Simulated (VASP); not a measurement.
# SrB6 (Pm-3m) in VASP: relaxation of the atoms with r2SCAN

Aim: the relaxation of the atoms of SrB6 with r2SCAN.

All numbers are computed with VASP 6.6.1; they aren't measurements. Logs are shortened: lines on timing, memory, paths and dates and some standing lists are left out, and cuts for length are marked.

### 1 The cell of the first run

The structure is cubic, space group Pm-3m (No. 221). Conventional cell: a = 4.271 Å, b = 4.271 Å, c = 4.271 Å, α = 90.00°, β = 90.00°, γ = 90.00°. Within 4.1 Å of Sr (site symmetry m-3m) lie 24 B at 3.14 Å. B (site symmetry 4mm) has 5 B at 1.74 to 1.79 Å within 2.3 Å.

### 2 Relaxation of the atoms, r2SCAN (11.13 Å³/atom)

The input, POSCAR:

```
SrB6
1.0
    4.2707597192      0.0000000000      0.0000000000
    0.0000000000      4.2707597192      0.0000000000
    0.0000000000      0.0000000000      4.2707597192
Sr B
1 6
Direct
    0.0000000000      0.0000000000      0.0000000000
    0.5000000000      0.5000000000      0.2041108427
    0.5000000000      0.5000000000      0.7958891573
    0.2041108427      0.5000000000      0.5000000000
    0.7958891573      0.5000000000      0.5000000000
    0.5000000000      0.2041108427      0.5000000000
    0.5000000000      0.7958891573      0.5000000000
```

The input, INCAR.step1:

```
SYSTEM = SrB6
  PREC = Accurate
  ENCUT = 520
  ISMEAR = 0
  SIGMA = 0.1
  LREAL = .False.
  LASPH = .True.
  NELM = 60
  GGA = PE
  ALGO = Normal
  EDIFF = 1E-4
  LWAVE = .True.
  LCHARG = .False.
```

The input, INCAR.step2:

```
SYSTEM = SrB6
  PREC = Accurate
  ENCUT = 520
  EDIFF = 1E-7
  ISMEAR = 0
  SIGMA = 0.1
  LREAL = .False.
  LASPH = .True.
  NELM = 60
  ALGO = Normal
  ISIF = 2
  LWAVE = .False.
  LCHARG = .False.
  METAGGA = R2SCAN
  LMIXTAU = .True.
  IBRION = 2
  NSW = 50
  EDIFFG = -0.01
  ISTART = 1
```

The input, KPOINTS:

```
Automatic mesh
0
Gamma
  8 8 8
  0 0 0
```

Potentials or basis: VASP PAW PBE potentials, release 64 (Sr_sv, B).

The run is started by

```sh
$ cat potpaw_PBE.64/Sr_sv/POTCAR potpaw_PBE.64/B/POTCAR > POTCAR
$ cp INCAR.step1 INCAR
$ mpirun -np 1 vasp_std > vasp.out
$ cp INCAR.step2 INCAR
$ mpirun -np 1 vasp_std > vasp.out
```

OUTCAR:

```text
SYSTEM = SrB6
   PREC = Accurate
   ENCUT = 520
   EDIFF = 1E-7
   ISMEAR = 0
   LREAL = .False.
   LASPH = .True.
   NELM = 60
   ISIF = 2
   METAGGA = R2SCAN
   IBRION = 2
   NSW = 50
   EDIFFG = -0.01
   ISTART = 1

 ion  position               nearest neighbor table
   1  0.000  0.000  0.000-   2 3.14   3 3.14   4 3.14   5 3.14   6 3.14   7 3.14   4 3.14   5 3.14
                             6 3.14   7 3.14   2 3.14   3 3.14   4 3.14   5 3.14   4 3.14   5 3.14
   2  0.500  0.500  0.204-   3 1.74   4 1.79   5 1.79   6 1.79   7 1.79   1 3.14   1 3.14   1 3.14
                             1 3.14
   3  0.500  0.500  0.796-   2 1.74   4 1.79   5 1.79   6 1.79   7 1.79   1 3.14   1 3.14   1 3.14
                             1 3.14
   4  0.204  0.500  0.500-   5 1.74   3 1.79   2 1.79   6 1.79   7 1.79   1 3.14   1 3.14   1 3.14
                             1 3.14
   5  0.796  0.500  0.500-   4 1.74   3 1.79   2 1.79   6 1.79   7 1.79   1 3.14   1 3.14   1 3.14
                             1 3.14
   6  0.500  0.204  0.500-   7 1.74   3 1.79   4 1.79   5 1.79   2 1.79   1 3.14   1 3.14   1 3.14
                             1 3.14
   7  0.500  0.796  0.500-   6 1.74   3 1.79   4 1.79   5 1.79   2 1.79   1 3.14   1 3.14   1 3.14
                             1 3.14

  LATTYP: Found a simple cubic cell.
 ALAT       =     4.2707597192

  Lattice vectors:

 A1 = (   4.2707597192,   0.0000000000,   0.0000000000)
 A2 = (   0.0000000000,   4.2707597192,   0.0000000000)
 A3 = (   0.0000000000,   0.0000000000,   4.2707597192)

Analysis of symmetry for initial positions (statically):
=====================================================================
 Subroutine PRICEL returns:
 Original cell was already a primitive cell.

 Routine SETGRP: Setting up the symmetry group for a
 simple cubic supercell.

 Subroutine GETGRP returns: Found 48 space group operations
 (whereof 48 operations were pure point group operations)
 out of a pool of 48 trial point group operations.

The static configuration has the point symmetry O_h .

Analysis of symmetry for dynamics (positions and initial velocities):
=====================================================================
 Subroutine PRICEL returns:
 Original cell was already a primitive cell.

 Routine SETGRP: Setting up the symmetry group for a
 simple cubic supercell.

 Subroutine GETGRP returns: Found 48 space group operations
 (whereof 48 operations were pure point group operations)
 out of a pool of 48 trial point group operations.

The dynamic configuration has the point symmetry O_h .

 Subroutine INISYM returns: Found 48 space group operations
 (whereof 48 operations are pure point group operations),
 and found     1 'primitive' translations

----------------------------------------------------------------------------------------

                                     Primitive cell

  volume of cell :      77.8960

  direct lattice vectors                    reciprocal lattice vectors
     4.270759719  0.000000000  0.000000000     0.234150377  0.000000000  0.000000000
     0.000000000  4.270759719  0.000000000     0.000000000  0.234150377  0.000000000
     0.000000000  0.000000000  4.270759719     0.000000000  0.000000000  0.234150377

  length of vectors
     4.270759719  4.270759719  4.270759719     0.234150377  0.234150377  0.234150377

  position of ions in fractional coordinates (direct lattice)
     0.000000000  0.000000000  0.000000000
     0.500000000  0.500000000  0.204110843
     0.500000000  0.500000000  0.795889157
     0.204110843  0.500000000  0.500000000
     0.795889157  0.500000000  0.500000000
     0.500000000  0.204110843  0.500000000
     0.500000000  0.795889157  0.500000000

  ion indices of the primitive-cell ions
   primitive index   ion index
                 1           1
                 2           2
                 3           3
                 4           4
                 5           5
                 6           6
                 7           7

----------------------------------------------------------------------------------------

 KPOINTS: Automatic mesh

Automatic generation of k-mesh.
 Grid dimensions read from file:
 generate k-points for:    8    8    8

 Generating k-lattice:

  Cartesian coordinates                     Fractional coordinates (reciprocal lattice)
     0.029268797  0.000000000  0.000000000     0.125000000  0.000000000  0.000000000
     0.000000000  0.029268797  0.000000000     0.000000000  0.125000000  0.000000000
     0.000000000  0.000000000  0.029268797     0.000000000  0.000000000  0.125000000

  Length of vectors
     0.029268797  0.029268797  0.029268797

  Shift w.r.t. Gamma in fractional coordinates (k-lattice)
     0.000000000  0.000000000  0.000000000

 Subroutine IBZKPT returns following result:
 ===========================================

 Found     35 irreducible k-points:

 Following reciprocal coordinates:
            Coordinates               Weight
  0.000000  0.000000  0.000000      1.000000
  0.125000  0.000000  0.000000      6.000000
  0.250000  0.000000  0.000000      6.000000
  0.375000  0.000000  0.000000      6.000000
  0.500000  0.000000  0.000000      3.000000
  0.125000  0.125000  0.000000     12.000000
[... 16 lines left out ...]
  0.375000  0.375000  0.125000     24.000000
  0.500000  0.375000  0.125000     24.000000
 [... further k-points ...]
   k-points           NKPTS =     35   k-points in BZ     NKDIM =     35   number of bands    NBANDS=     18
   number of dos      NEDOS =    301   number of ions     NIONS =      7
   total plane-waves  NPLWV =  32768
   dimension x,y,z NGX =    32 NGY =   32 NGZ =   32
   dimension x,y,z NGXF=    64 NGYF=   64 NGZF=   64
   ions per type =               1   6
   NGX,Y,Z   is equivalent  to a cutoff of  12.46, 12.46, 12.46 a.u.
   NGXF,Y,Z  is equivalent  to a cutoff of  24.91, 24.91, 24.91 a.u.
 SYSTEM =  SrB6
   PREC   = accura    normal or accurate (medium, high low for compatibility)
   ISTART =      1    job   : 0-new  1-cont  2-samecut
   ICHARG =      0    charge: 1-file 2-atom 10-const
   ISPIN  =      1    spin polarized calculation?
   LNONCOLLINEAR =      F non collinear calculations
   LSORBIT =      F    spin-orbit coupling
   LASPH  =      T    aspherical Exc in radial PAW
   ENCUT  =  520.0 eV  38.22 Ry    6.18 a.u.   7.94  7.94  7.94*2*pi/ulx,y,z
   NELM   =     60;   NELMIN=  2; NELMDL=  0     # of ELM steps
   EDIFF  = 0.1E-06   stopping-criterion for ELM
   LREAL  =      F    real-space projection
   EDIFFG = -.1E-01   stopping-criterion for IOM
   NSW    =     50    number of steps for IOM
   IBRION =      2    ionic relax: 0-MD 1-quasi-New 2-CG
   NFREE  =      1    steps in history (QN), initial steepest desc. (CG)
   ISIF   =      2    stress and relaxation
   ISYM   =      2    0-nonsym 1-usesym 2-fastsym
   POTIM  = 0.5000    time-step for ionic-motion
   TEBEG  =    0.0;   TEEND  =   0.0 temperature during run
   PSTRESS=    0.0 pullay stress
   NELECT =      28.0000    total number of electrons
   NUPDOWN=      -1.0000    fix difference up-down
   EMIN   =  10.00;   EMAX   =-10.00  energy-range for DOS
   EFERMI =   0.00;   METHOD = LEGACY
   ISMEAR =     0;   SIGMA  =   0.10  broadening in eV -4-tet -1-fermi 0-gaus
   EFERMI_NEDOS =   21; number of points for ismear=-14 and -15
   IALGO  =     38    algorithm
   IMIX   =      4    mixing-type and parameters
     AMIX     =   0.40;   BMIX     =  1.00
     AMIX_MAG =   1.60;   BMIX_MAG =  1.00
  volume/ion in A,a.u.               =      11.13        75.10
  Fermi-wavevector in a.u.,A,eV,Ry     =   1.164007  2.199655 18.434710  1.354913
  Thomas-Fermi vector in A             =   2.300550
   LORBIT       =      0    0 simple, 1 ext, 2 COOP (PROOUT), +10 PAW based schemes
   METAGGA = R2SCAN    functional components
   LHFCALC =     F    Hartree Fock is set to
   AEXX    =    0.0000 exact exchange contribution
   IVDW    =     0    specifies the selected vdW correction
   LEPSILON=     F    determine dielectric tensor
   LRPA    =     F    only Hartree local field effects (RPA)
 conjugate gradient relaxation of ions
 non-spin polarized calculation
 Gauss-broadening in eV      SIGMA  =   0.10
  energy-cutoff  :      520.00
  volume of cell :       77.90
 maximum number of plane-waves:      2176
 NGX is ok and might be reduce to    32
   NGX = 15   NGY = 15   NGZ = 15

--------------------------------------- Ionic step        1  -------------------------------------------

 number of electron      27.9999999 magnetization

 Free energy of the ion-electron system (eV)
  ---------------------------------------------------
  ext. energy  EPLUGINS =         0.00000000
  ---------------------------------------------------
  free energy    TOTEN  =       -62.73992482 eV

  energy without entropy =      -62.73939684  energy(sigma->0) =      -62.73966083

------------------------ aborting loop because EDIFF is reached ----------------------------------------

  FORCE on cell =-STRESS in cart. coord.  units (eV):
  Direction    XX          YY          ZZ          XY          YZ          ZX
  --------------------------------------------------------------------------------------
  -------------------------------------------------------------------------------------
  Total       -3.8682908     -3.8682908     -3.8682908      0.0000000      0.0000000     -0.0000000
  in kB      -79.5635746    -79.5635746    -79.5635746      0.0000000      0.0000000     -0.0000000
  external PRESSURE =     -79.5635746 kB  Pullay stress =       0.0000000 kB
[... 67 lines left out ...]
  energy  without entropy=      -62.7386313740  energy(sigma->0) =      -62.73871959

--------------------------------------- Ionic step        3  -------------------------------------------

 number of electron      27.9999999 magnetization

 Free energy of the ion-electron system (eV)
  ---------------------------------------------------
  ext. energy  EPLUGINS =         0.00000000
  ---------------------------------------------------
  free energy    TOTEN  =       -62.74102551 eV

  energy without entropy =      -62.74066749  energy(sigma->0) =      -62.74084650

 E-fermi :   4.1508     XC(G=0): -11.0458

 val. band max:        4.0539034168   @ k =   0.5000   0.0000   0.0000
 cond. band min:       4.2350147435   @ k =   0.5000   0.0000   0.0000
 fundamental gap:      0.1811113268
 Fermi energy:         4.1508443519

 k-point     1 :       0.0000    0.0000    0.0000
  band No.  band energies     occupation
      1     -32.2557      2.00000
      2     -13.6477      2.00000
      3     -13.6477      2.00000
      4     -13.6477      2.00000
      5     -10.7357      2.00000
      6      -2.6099      2.00000
[... 10 lines left out ...]
     17       7.0233      0.00000
     18       8.3625      0.00000
[... 466 lines left out ...]
      2     -13.7913      2.00000
      3     -13.7567      2.00000
      4     -13.6276      2.00000
      5     -10.1281      2.00000
      6      -4.8523      2.00000
[... 10 lines left out ...]
     17       9.7427      0.00000
     18       9.9371      0.00000

 [... further k-points ...]
[... 5 lines left out ...]
  --------------------------------------------------------------------------------------
  -------------------------------------------------------------------------------------
  Total       -3.7758029     -3.7758029     -3.7758029      0.0000000      0.0000000     -0.0000000
  in kB      -77.6612697    -77.6612697    -77.6612697      0.0000000      0.0000000     -0.0000000
  external PRESSURE =     -77.6612697 kB  Pullay stress =       0.0000000 kB
[... 22 lines left out ...]
  FREE ENERGIE OF THE ION-ELECTRON SYSTEM (eV)
  ---------------------------------------------------
  free  energy   TOTEN  =       -62.7410255071 eV

  energy  without entropy=      -62.7406674894  energy(sigma->0) =      -62.74084650

 reached required accuracy - stopping structural energy minimisation
```

Wall time 7.4 min (1 thread of AMD EPYC 9755, shared host); peak memory 0.19 GiB.

Results:

| Item | Value |
| --- | --- |
| Free energy | -62.7410 eV |
| Energy gained by relaxing | 0.2 meV/atom |
| Ionic steps | 3 |
| Pressure after relaxing | -7.8 GPa |
| Band gap on the k mesh | 0.18 eV |

The path:
```
step  energy change (eV)  largest force (eV/Å)  pressure (GPa)
   1              0.0000                0.1355           -7.96
   2              0.0011                0.1934           -7.49
   3             -0.0011                0.0001           -7.77
```

Final structure:
```
Sr B
1.0
     4.27076    0.00000    0.00000
     0.00000    4.27076    0.00000
     0.00000    0.00000    4.27076
Sr B
1 6
Direct
  0.00000 0.00000 0.00000
  0.50000 0.50000 0.20474
  0.50000 0.50000 0.79526
  0.20474 0.50000 0.50000
  0.79526 0.50000 0.50000
  0.50000 0.20474 0.50000
  0.50000 0.79526 0.50000
```

Caveat: the PAW data sets were made with another functional, which shifts forces and pressure a little.
